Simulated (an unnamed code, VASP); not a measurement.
# ScCuO2: VASP beside the unnamed code

Aim: how closely do two programs agree when they are given the same cell, functional and k mesh?

Calculated with the unnamed code; plane waves, with VASP 6.6.1 beside it; single point at LDA.

## (1) The starting structure

It takes space group R-3m (No. 166, trigonal). The conventional cell has a = 3.216 Å, b = 3.216 Å, c = 17.089 Å, α = 90.00°, β = 90.00°, γ = 120.00°. Cu has 2 O at 1.80 Å nearest. Sc has 6 O at 2.13 Å nearest. Nearest to O lie 1 Cu at 1.80 Å and 3 Sc at 2.13 Å. Farther neighbours and most contacts between anions are not listed.

As a file:

```cif
data_structure
_symmetry_space_group_name_H-M 'R-3m:H'
_symmetry_Int_Tables_number 166
_cell_length_a 3.2155
_cell_length_b 3.2155
_cell_length_c 17.0890
_cell_angle_alpha 90.000
_cell_angle_beta 90.000
_cell_angle_gamma 120.000
_cell_volume 153.02
loop_
_atom_site_label
_atom_site_type_symbol
_atom_site_symmetry_multiplicity
_atom_site_Wyckoff_symbol
_atom_site_fract_x
_atom_site_fract_y
_atom_site_fract_z
_atom_site_occupancy
Cu1 Cu 3 a 0.00000 0.00000 0.00000 1
Sc1 Sc 3 b 0.66667 0.33333 0.83333 1
O1 O 6 c 0.00000 0.00000 0.89480 1
```

## (2) VASP: single point, LDA

With cell and atoms fixed, the geometry can't cause a difference; cores, projectors, grids and the points listed under the comparison can.

Lines of VASP's logs that name or quote its potential files are left out.

INCAR reads:

```
SYSTEM = ScCuO2
PREC = Accurate
ENCUT = 520
EDIFF = 1E-07
NELM = 100
ISMEAR = 0
SIGMA = 0.01
LREAL = .FALSE.
ALGO = Normal
GGA = CA
NBANDS = 23
LASPH = .TRUE.
LORBIT = 11
LWAVE = .FALSE.
LCHARG = .FALSE.
KPAR = 2
```

POSCAR reads:

```
ScCuO2
1.0
    1.6077500000      0.9282348953      5.6963333333
   -1.6077500000      0.9282348953      5.6963333333
    0.0000000000     -1.8564697906      5.6963333333
Cu Sc O
1 1 2
Direct
    0.0000000000      0.0000000000      0.0000000000
    0.5000000000      0.5000000000      0.5000000000
    0.8948000000      0.8948000000      0.8948000000
    0.1052000000      0.1052000000      0.1052000000
```

KPOINTS reads:

```
Automatic mesh
0
Gamma
7 7 7
0 0 0
```

Potentials, in the order of the species: Cu, Sc_sv and O (PBE family, release 64).

The run is started by

```sh
$ mpirun -np 2 vasp_std
```

Numbers of over 12 decimals in the logs are rounded to 6 here.

Output:

```text
[banner, memory and clock lines left out]
running    2 mpi-ranks, on    1 nodes
 distrk:  each k-point on    1 cores,    2 groups
 distr:  one band on    1 cores,    1 groups

 POSCAR found type information on POSCAR CuScO
 POSCAR found :  3 types and       4 ions
|                                                                             |
|               ----> ADVICE to this user running VASP <----                  |
|                                                                             |
|     You enforced a specific xc type in the INCAR file but a different       |
|     [... a line on the potential file left out ...]
|     I HOPE YOU KNOW WHAT YOU ARE DOING!                                     |
|                                                                             |

 LDA part: xc-table for (Slater(with rela. corr.)+CA(PZ))
 , standard interpolation
 POSCAR, INCAR and KPOINTS ok, starting setup
 FFT: planning ... GRIDC
 FFT: planning ... GRID_SOFT
 FFT: planning ... GRID
 WAVECAR not read
 entering main loop
       N       E                     dE             d eps       ncg     rms          rms(c)
DAV:   1     0.422103162692E+03    0.42210E+03   -0.17021E+04  2072   0.192E+03
DAV:   2     0.234348254606E+02   -0.39867E+03   -0.38559E+03  2047   0.503E+02
DAV:   3    -0.376100144041E+02   -0.61045E+02   -0.59331E+02  3257   0.199E+02
DAV:   4    -0.398908396605E+02   -0.22808E+01   -0.21942E+01  2826   0.383E+01
DAV:   5    -0.399350543335E+02   -0.44215E-01   -0.44184E-01  3112   0.535E+00    0.200E+01
DAV:   6    -0.351751526093E+02    0.47599E+01   -0.58483E+01  3353   0.126E+02    0.117E+01
DAV:   7    -0.326705402565E+02    0.25046E+01   -0.11122E+01  2559   0.115E+02    0.511E+00
DAV:   8    -0.327395731396E+02   -0.69033E-01   -0.25238E+00  2656   0.114E+01    0.276E+00
DAV:   9    -0.326907536564E+02    0.48819E-01   -0.21028E-01  3483   0.688E+00    0.871E-01
DAV:  10    -0.326806619948E+02    0.10092E-01   -0.68668E-02  3076   0.592E+00    0.302E-01
DAV:  11    -0.326800468613E+02    0.61513E-03   -0.82667E-03  3416   0.159E+00    0.137E-01
DAV:  12    -0.326798179413E+02    0.22892E-03   -0.95744E-04  3242   0.512E-01    0.468E-02
DAV:  13    -0.326797868565E+02    0.31085E-04   -0.21021E-04  3204   0.406E-01    0.124E-02
DAV:  14    -0.326797872020E+02   -0.34548E-06   -0.47043E-05  3099   0.111E-01    0.495E-03
DAV:  15    -0.326797868745E+02    0.32744E-06   -0.15571E-06  3208   0.132E-02    0.239E-03
DAV:  16    -0.326797868117E+02    0.62853E-07   -0.27925E-07  2152   0.669E-03
   1 F= -.32679787E+02 E0= -.32679787E+02  d E =-.147622E-52
```

From OUTCAR (step 2):

```text
ion  position               nearest neighbor table
   1  0.000  0.000  0.000-   3 1.80   4 1.80
   2  0.500  0.500  0.500-   4 2.13   4 2.13   3 2.13   3 2.13   4 2.13   3 2.13
   3  0.895  0.895  0.895-   1 1.80   2 2.13   2 2.13   2 2.13
   4  0.105  0.105  0.105-   1 1.80   2 2.13   2 2.13   2 2.13

  LATTYP: Found a trigonal (rhomboedric) cell.
 ALAT       =     5.9912180337
 COS(alpha) =     0.8559753652

 Subroutine GETGRP returns: Found 12 space group operations
 (whereof 12 operations were pure point group operations)

The static configuration has the point symmetry D_3d.

 Found     44 irreducible k-points:

   k-points           NKPTS =     44   k-points in BZ     NKDIM =     44   number of bands    NBANDS=     23

   dimension x,y,z NGX =    48 NGY =   48 NGZ =   48
   dimension x,y,z NGXF=    96 NGYF=   96 NGZF=   96

   ENCUT  =  520.0 eV  38.22 Ry    6.18 a.u.  11.14 11.14 11.14*2*pi/ulx,y,z

   NELECT =      34.0000    total number of electrons

 k-points in reciprocal lattice and weights: Automatic mesh
   0.00000000  0.00000000  0.00000000       0.003
   0.14285714  0.00000000  0.00000000       0.017
   0.28571429  0.00000000  0.00000000       0.017
   0.42857143  0.00000000  0.00000000       0.017
   0.14285714  0.14285714  0.00000000       0.017
   0.28571429  0.14285714  0.00000000       0.035
   0.42857143  0.14285714  0.00000000       0.035
  -0.42857143  0.14285714  0.00000000       0.035
  -0.28571429  0.14285714 -0.00000000       0.035
[...]
0.42857143  0.42857143  0.42857143       0.006
  -0.42857143  0.42857143  0.42857143       0.017

 average (electrostatic) potential at core
       1 -65.9439       2 -46.3669       3 -71.2636       4 -71.2636

 E-fermi :   3.4304

 k-point     1 :       0.0000    0.0000    0.0000
  band No.  band energies     occupation
    ...
     13       1.2244      2.00000
     14       2.0353      2.00000
     15       2.0353      2.00000
     16       2.4487      2.00000
     17       2.4487      2.00000
     18       5.9235      0.00000
     19       6.5900      0.00000
     20       6.5900      0.00000
     21       7.4691      0.00000
     22       9.6225      0.00000
    ...

 k-point     2 :       0.1429    0.0000    0.0000
  band No.  band energies     occupation
    ...
     13       1.2242      2.00000
     14       2.0140      2.00000
     15       2.1205      2.00000
     16       2.5102      2.00000
     17       2.5303      2.00000
     18       6.1990      0.00000
     19       6.5124      0.00000
     20       6.8618      0.00000
     21       7.4861      0.00000
     22       9.0569      0.00000
    ...

 k-point     3 :       0.2857    0.0000    0.0000
  band No.  band energies     occupation
    ...
     13       1.5319      2.00000
     14       2.2066      2.00000
     15       2.3001      2.00000
     16       2.6925      2.00000
     17       2.7128      2.00000
     18       6.2203      0.00000
     19       6.8967      0.00000
     20       7.3806      0.00000
     21       7.3822      0.00000
     22       8.9280      0.00000
    ...

  Total       -2.0981368     -2.0981368     -2.0808119      0.0000000      0.0000000      0.0000000
  in kB      -65.9054490    -65.9054490    -65.3612495      0.0000000      0.0000000      0.0000000
  external PRESSURE =     -65.7240491 kB  Pullay stress =       0.0000000 kB

  energy-cutoff  :      520.00
  volume of cell :       51.01
      direct lattice vectors                 reciprocal lattice vectors
     1.607750000  0.928234895  5.696333333     0.310993625  0.179552253  0.058517175
    -1.607750000  0.928234895  5.696333333    -0.310993625  0.179552253  0.058517175
     0.000000000 -1.856469791  5.696333333     0.000000000 -0.359104506  0.058517175

 POSITION                                       TOTAL-FORCE (eV/Angst)
 -----------------------------------------------------------------------------------
      0.00000      0.00000      0.00000         0.000000     -0.000000     -0.000000
      0.00000      0.00000      8.54450         0.000000      0.000000      0.000000
      0.00000      0.00000     15.29124         0.000000      0.000000     -0.720374
      0.00000      0.00000      1.79776         0.000000     -0.000000      0.720374
 -----------------------------------------------------------------------------------
    total drift:                               -0.000000      0.000000     -0.000000

  FREE ENERGIE OF THE ION-ELECTRON SYSTEM (eV)
  ---------------------------------------------------
  free  energy   TOTEN  =       -32.6797868117 eV

  energy  without entropy=      -32.6797868117  energy(sigma->0) =      -32.67978681

 total charge
# of ion       s       p       d       tot
------------------------------------------
    1        0.454   0.353   9.241  10.048
    2        2.207   6.257   1.056   9.520
    3        1.540   3.486   0.000   5.026
    4        1.540   3.486   0.000   5.026
--------------------------------------------------
tot          5.742  13.582  10.297  29.620

[... 3 further parts left out ...]
```

This run has no spin polarisation, although Cu can carry a moment.

## (3) the unnamed code: single point, LDA

The unnamed code runs on its default PAW (the set named soft_2) files.

The same cell, functional (in two slightly different forms), mesh and smearing now go to the unnamed code, which takes its cutoff from its data sets.

input.yaml reads:

```yaml
crystal:
  lattice:
    - [1.60775, 0.9282348953, 5.6963333333]
    - [-1.60775, 0.9282348953, 5.6963333333]
    - [0.0, -1.8564697906, 5.6963333333]
  atoms:
    - { symbol: Cu, position: [0.0, 0.0, 0.0] }
    - { symbol: Sc, position: [0.5, 0.5, 0.5] }
    - { symbol: O, position: [0.8948, 0.8948, 0.8948] }
    - { symbol: O, position: [0.1052, 0.1052, 0.1052] }
hamiltonian:
  xc: lda
  pseudopotentials: { kind: paw }
kpoints:
  mp_grid: { grid: [7, 7, 7] }
scf:
  occupations: { method: gaussian, width: 0.01 }
  n_extra_bands: 5
output:
  forces: true
  stress: true
  eigenvalues: true
```

The run is started by

```sh
$ dft run input.yaml --threads 2 --pin off --max-ram 4608MiB --backend cpu --events-out ev --progress --plain --runs-dir out
```

Output:

```text
basis.fft_grid_basis auto: the FFT boxes are laid along the combinations [[1, 0, -1], [0, 1, -1], [0, 0, 1]] of the cell's own vectors, 3.216, 3.216 and 5.991 Å long. The dense box has 24×24×45 points. Along the cell's own vectors, as sized, it would have 45×45×45, 3.52 times as many. Of the 12 symmetry operations that the crystal satisfies within crystal.symmetry.tolerance (time reversal apart; of a slab, those that [...]
scf.n_extra_bands = 5 over 21 filled bands (N_el = 42.0): the run solves 26 bands
Engine: dft, aarch64-unknown-linux-gnu
Pseudopotentials: kind: paw
Pseudopotential: Cu, paw, valence charge 19, recommended cutoff 420 eV (normal), Cu.paw
Pseudopotential: Sc, paw, valence charge 11, recommended cutoff 420 eV (normal), Sc.paw
Pseudopotential: O, paw, valence charge 6, recommended cutoff 420 eV (normal), O.paw
Functional definition: SPW92
  exchange = slater_x
  correlation = pw_c
Crystal: 4 atoms, lattice volume = 51.006 Å³
Basis set: ecut = 420 eV, 1003 PW (Γ), FFT grids on a1−a3, a2−a3, a3
Bands: 26, of which v1, the nominal top of the filled ones, is band 21 counted from 1 (20 counted from 0)
Symmetry: 12 space group operations
Space group: R-3m (ITA 166), of the structure as read, at distance tolerance 3.7e-5 Å
k-points: 44 of 343
Non-local potential: Cu, projectors of the file, l = 0: 3, l = 1: 2, l = 2: 3, l = 3: 1
Non-local potential: Sc, projectors of the file, l = 0: 3, l = 1: 2, l = 2: 3, l = 3: 1
Non-local potential: O, projectors of the file, l = 0: 2, l = 1: 2, l = 2: 1
PAW form: soft (Blöchl's): semilocal exchange-correlation on the pseudo side does not see the compensation charge
PAW frozen core: Cu, regenerated for the run's functional, and the local potential with it (the file was generated under x = pbe(κ = 0.804, μ = 0.219515), c = pbe(β = 0.066725))
PAW frozen core: Sc, regenerated for the run's functional, and the local potential with it (the file was generated under x = pbe(κ = 0.804, μ = 0.219515), c = pbe(β = 0.066725))
PAW frozen core: O, regenerated for the run's functional, and the local potential with it (the file was generated under x = pbe(κ = 0.804, μ = 0.219515), c = pbe(β = 0.066725))
PAW one-centre angular grid: Cu, 590 points (default); XC on 64 Gauss nodes
PAW one-centre angular grid: Sc, 590 points (default); XC on 64 Gauss nodes
PAW one-centre angular grid: O, 110 points (default); XC on 64 Gauss nodes
Initial density: superposition of atomic densities (neutral atoms: chi_scale 0, normalization atom), corrected by the library's trained network
Initial wavefunctions: pseudopotential atomic-orbital guess
Functional: x = slater, c = lda
SCF iter   1: F=—  HF=-9759.938270 eV  |F-HF|=—  |Δ(HF+E_count)|=         —  Δρ=2.02e-2  dr2=1.61e-1  ethr=1.77e-3  ⟨swp⟩=5.5  Hψ=4188  notcnv=0
preconditioner: auto → none  [insulator: Δε(μ)=2.041 eV  Ē_g=13.169 eV  σ=0.010 eV  W_gap=1.00  n_scr=16 (ndim 8)  ℏωp=29.4 eV  f_vac=0.015  D(μ)=0.00/eV (n_scr^D=0)  ε∞_Penn≈6.0]
SCF iter   2: F=—  HF=-9759.945078 eV  |F-HF|=—  |Δ(HF+E_count)|=   6.81e-3  Δρ=2.23e-2  dr2=1.95e-1  ethr=3.82e-4  ⟨swp⟩=2.1  Hψ=2261  notcnv=0  defer=44
SCF iter   3: F=—  HF=-9759.901666 eV  |F-HF|=—  |Δ(HF+E_count)|=   4.34e-2  Δρ=4.65e-3  dr2=5.59e-3  ethr=3.82e-4  ⟨swp⟩=2.0  Hψ=1737  notcnv=0  defer=44
SCF iter   4: F=—  HF=-9759.900733 eV  |F-HF|=—  |Δ(HF+E_count)|=   9.33e-4  Δρ=1.71e-3  dr2=8.26e-4  ethr=1.33e-5  ⟨swp⟩=2.3  Hψ=2081  notcnv=0  defer=44
SCF iter   5: F=—  HF=-9759.900522 eV  |F-HF|=—  |Δ(HF+E_count)|=   2.11e-4  Δρ=8.05e-4  dr2=1.19e-4  ethr=1.97e-6  ⟨swp⟩=2.0  Hψ=1758  notcnv=0  defer=44
SCF iter   6: F=—  HF=-9759.900493 eV  |F-HF|=—  |Δ(HF+E_count)|=   2.92e-5  Δρ=2.14e-4  dr2=8.40e-6  ethr=2.83e-7  ⟨swp⟩=2.0  Hψ=1991  notcnv=0  defer=44
SCF iter   7: F=—  HF=-9759.900489 eV  |F-HF|=—  |Δ(HF+E_count)|=   4.18e-6  Δρ=1.95e-5  dr2=1.76e-7  ethr=2.00e-8  ⟨swp⟩=2.2  Hψ=1833  notcnv=0  defer=44
SCF iter   8: F=-9759.900489 eV  HF=-9759.900489 eV  |F-HF|=1.12e-8  |Δ(HF+E_count)|=   3.32e-8  Δρ=8.24e-6  dr2=1.70e-8  ethr=2.38e-10  ⟨swp⟩=7.4  Hψ=4601  notcnv=0
SCF 1 converged in 8 iterations: F = -9759.900489 eV  dr2 = 1.70e-8
  greatest PAW one-centre occupation: 1.000 electrons in one spin orbital (limit 2), on the Cu atom at site 0 (counted from 0), in its partial waves of l = 0
SCF converged after 8 iterations
Free energy (F): -9759.900489 eV
Harris-Foulkes:  -9759.900489 eV  (|F-HF|=1.12e-8)
Internal energy: -9759.900489 eV  (E = F + TS)
E sigma→0 (E₀):  -9759.900489 eV
Fermi energy:    10.153007 eV
--- Per-component energies (eV) ---
  E_band       = -639.465971
  E_kinetic    = 910.501136
  E_local      = -6622.663910  (includes V_loc(G=0)·N_el)
  E_nonlocal   = 580.119158
  E_hartree    = 2784.068327
  E_xc         = -337.231743
  E_vxc        = -430.601874  (∫ρ·V_xc dr)
  E_paw        = -2798.713868  (= ΣΔE_a)
  E_vpaw       = -644.971564  (= ΣTr[D̂ρ^β])
  E_aug_tail   = 0.005213  (compensation charges beyond the density's cutoff)
  E_ewald      = -4276.933228
  E_core_change = 0.948426  (= ΣΔE_core)
  E_smearing   = -0.000000  (= −TS)
  E_closure    = 0.000000  (closes the sum)
  Σ components = -9759.900489   (vs F -9759.900489, Δ=0.00e0)
--- Forces (eV/Å), atoms counted from 1 ---
  atom   1  Cu     0.00000000     0.00000000     0.00000000
  atom   2  Sc    -0.00000000     0.00000000     0.00000000
  atom   3  O      0.00000000     0.00000000    -0.66012959
  atom   4  O     -0.00000000    -0.00000000     0.66012959
  max |Σ_I F_I| component: 2.22e-16 eV/Å
--- Stress (GPa, compression-positive) ---
       -7.383986       0.000000       0.000000
        0.000000      -7.383986      -0.000000
        0.000000      -0.000000      -8.828241
  P = ⅓ Tr σ = -7.8654 GPa (-78.654 kbar)
--- Band table (eV; the first three rows and the last of 44) ---
  k-point 0: bands = [... 17 lower, 7.7880, 7.7880, 8.1927, 8.1927, 11.6532, 12.3281, 12.3281, 13.2031, ... 1 higher]
  k-point 1: bands = [... 17 lower, 7.7655, 7.8736, 8.2519, 8.2726, 11.9280, 12.2480, 12.5978, 13.2199, ... 1 higher]
  k-point 2: bands = [... 17 lower, 7.9499, 8.0551, 8.4300, 8.4524, 11.9559, 12.6230, 13.1126, 13.1158, ... 1 higher]
  k-point 43: bands = [... 17 lower, 7.7578, 7.8709, 8.7013, 8.8079, 12.0440, 12.5690, 12.8192, 13.0811, ... 1 higher]
```

Elapsed: 3.2 s, on 2 threads of Arm Neoverse N1, shared host; peak memory 0.34 GiB.

The run ends at a pressure of -7.87 GPa, with forces up to 0.66 eV/Å.

## (4) Comparison

Known differences besides the PAW data sets themselves: the two LDA forms differ slightly; the data sets hold 42 valence electrons in the unnamed code (default PAW (the set named soft_2) files) and 34 in VASP; the cutoff is 420 eV in the unnamed code and 520 eV in VASP; the unnamed code makes its cores anew for this functional, VASP keeps those of its PBE data sets. Total energies have different zeros and are not compared.

The two programs side by side:

| quantity | unnamed code | VASP | difference |
| --- | --- | --- | --- |
| pressure (GPa) | -7.87 | -6.57 | -1.29 |
| gap on the k mesh (eV) | 2.177 | 2.184 | -0.007 |

Forces (eV/Å; atoms numbered as in POSCAR):

| atom | unnamed code x, y, z | VASP x, y, z |
| --- | --- | --- |
| Cu1 | 0.000, 0.000, 0.000 | 0.000, 0.000, 0.000 |
| Sc2 | 0.000, 0.000, 0.000 | 0.000, 0.000, 0.000 |
| O3 | 0.000, 0.000, -0.660 | 0.000, 0.000, -0.720 |
| O4 | 0.000, 0.000, 0.660 | 0.000, 0.000, 0.720 |

The forces differ by 25 meV/Å r.m.s., which is 8.4 % of the r.m.s. force of 0.29 eV/Å (both taken over all components). The unnamed code's pressure holds a Pulay correction of 0.65 GPa; VASP's holds none.

## (5) What moves the difference

The difference is large enough to ask for its cause, so further runs change the set-up of one program at a time, as the table lists.

| run | r.m.s. force difference (% of the r.m.s. force) |
| --- | --- |
| as above | 8.4 |
| cores kept as stored, as VASP does, whose cores stay as stored | 7.3 |
| unnamed code's larger PAW set (cutoff 1050 eV) | 4.8 |
| norm-conserving potentials (cutoff 1252 eV) | 1.5 |

Wall times of the further runs, in the table's order: the unnamed code 3.1 s, the unnamed code 12 s and the unnamed code 16 s, on 2 threads of Arm Neoverse N1, shared host.

## (6) Summary of results

```
r.m.s. force difference (single point, LDA) : 8.4 % of the r.m.s. force
difference in pressure (single point, LDA)  : -1.3 GPa
```

In words: The r.m.s. force difference is 8.4 % of the r.m.s. force (single point, LDA), beyond the 3 % picked in this series as the mark of a large difference. Also far apart in the single point, LDA pair: the difference in pressure, -1.3 GPa. For single point, LDA: with norm-conserving potentials (cutoff 1252 eV) the r.m.s. force difference shrinks in size, from 8.4 to 1.5 % of the r.m.s. force. 1 further run on this material is not shown. Differences of this kind measure data sets and numerical settings, not the functional's error against experiment.

[Lines on the potential files, build, host, timing and source positions are cut from VASP's logs without a mark.]

[Logs are printed without paths, hosts, clocks, repeated set-up lines and the standing remarks that a program may print on its own settings, such as how far it seeks lower states.]

[Hosts, paths, dates, database ids (printed as entryN), source tags and the programs' standing remarks are cut or masked in the printed files.]
